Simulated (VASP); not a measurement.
Si: relaxation of cell and atoms with RPBE+D3(BJ)

The system is Si.

```
Si
1.0
     3.83132    0.00000    0.00000
    -1.91566    3.31802    0.00000
     0.00000    0.00000    6.33262
Si
4
Direct
  0.66667 0.33333 0.93699
  0.33333 0.66667 0.43699
  0.66667 0.33333 0.56301
  0.33333 0.66667 0.06301
```

```yaml
Program: VASP 6.6.1
Task: relaxation of cell and atoms
Functional: RPBE
Dispersion: D3(BJ)
Potentials_or_basis: VASP PAW PBE potentials, release 64 (Si)
Cutoff: 600 eV
k_mesh: 8 × 8 × 4
Occupations: fermi-dirac, width 0.05 eV
Spin: no spin polarisation
Dipole_correction: no
Further_INCAR_settings: ALGO = Normal; EDIFF = 1e-07; IBRION = 2; EDIFFG = -0.01; NSW = 60; ISIF = 3
```

```
Relaxed volume                         : 18.50 Å³/atom
Relaxed cell                           : a = 3.727 Å, b = 3.727 Å, c = 6.152 Å, α = 90.00°, β = 90.00°, γ = 120.00°
Space group after relaxing (to 0.05 Å) : P6_3/mmc (No. 194)
Energy gained by relaxing              : 39.0 meV/atom
Ionic steps                            : 8
Pressure after relaxing                : 0.0 GPa
Largest force after relaxing           : 0.003 eV/Å
Band gap on the k mesh                 : 0.26 eV, indirect (least direct gap 1.29 eV)
Dispersion energy per atom             : -1.306 eV
```

Forces in eV/Å, atoms in the order of the input:
```
Si   0.000  0.000 -0.003
Si   0.000  0.000 -0.003
Si   0.000  0.000  0.003
Si   0.000  0.000  0.003
```

The path:
```tsv
step	energy change (eV)	largest force (eV/Å)	pressure (GPa)	volume (Å³)
1	0.0000	0.0218	-6.97	80.50
2	-0.1064	0.0399	5.08	70.73
3	-0.1558	0.0177	0.02	73.97
4	-0.1558	0.0168	-0.16	74.09
5	-0.1558	0.0141	-0.15	74.09
6	-0.1558	0.0025	-0.15	74.09
7	-0.1558	0.0029	-0.08	74.04
8	-0.1559	0.0032	-0.03	74.00
```

Final structure:
```yaml
crystal:
  lattice:
    - [3.72687, 0.00000, 0.00000]
    - [-1.86343, 3.22756, 0.00000]
    - [0.00000, 0.00000, 6.15232]
  atoms:
    - { symbol: Si, position: [0.66667, 0.33333, 0.93703] }
    - { symbol: Si, position: [0.33333, 0.66667, 0.43703] }
    - { symbol: Si, position: [0.66667, 0.33333, 0.56297] }
    - { symbol: Si, position: [0.33333, 0.66667, 0.06297] }
```

Levels at points of the mesh, in eV from the valence-band top:
```csv
k point,band 6,band 7,band 8,band 9,band 10,band 11
"(0.00, 0.00, 0.00)",-0.40,0.00,0.00,1.29,1.93,1.93
"(0.50, 0.00, 0.00)",-3.32,-3.30,-1.55,0.26,2.46,2.93
"(0.00, 0.00, 0.50)",-1.02,-1.02,-1.02,2.07,2.07,2.95
"(0.50, 0.00, 0.50)",-2.64,-2.62,-2.62,0.96,0.96,1.51
```

Wall time 2.4 min on 1 thread of AMD EPYC 7R43 64-Core Processor (Zen 3), with other jobs on the host, peak memory 0.2 GiB.

Caveat: the PAW data sets were made with another functional, which shifts forces and pressure a little. A k mesh can miss the band edges.
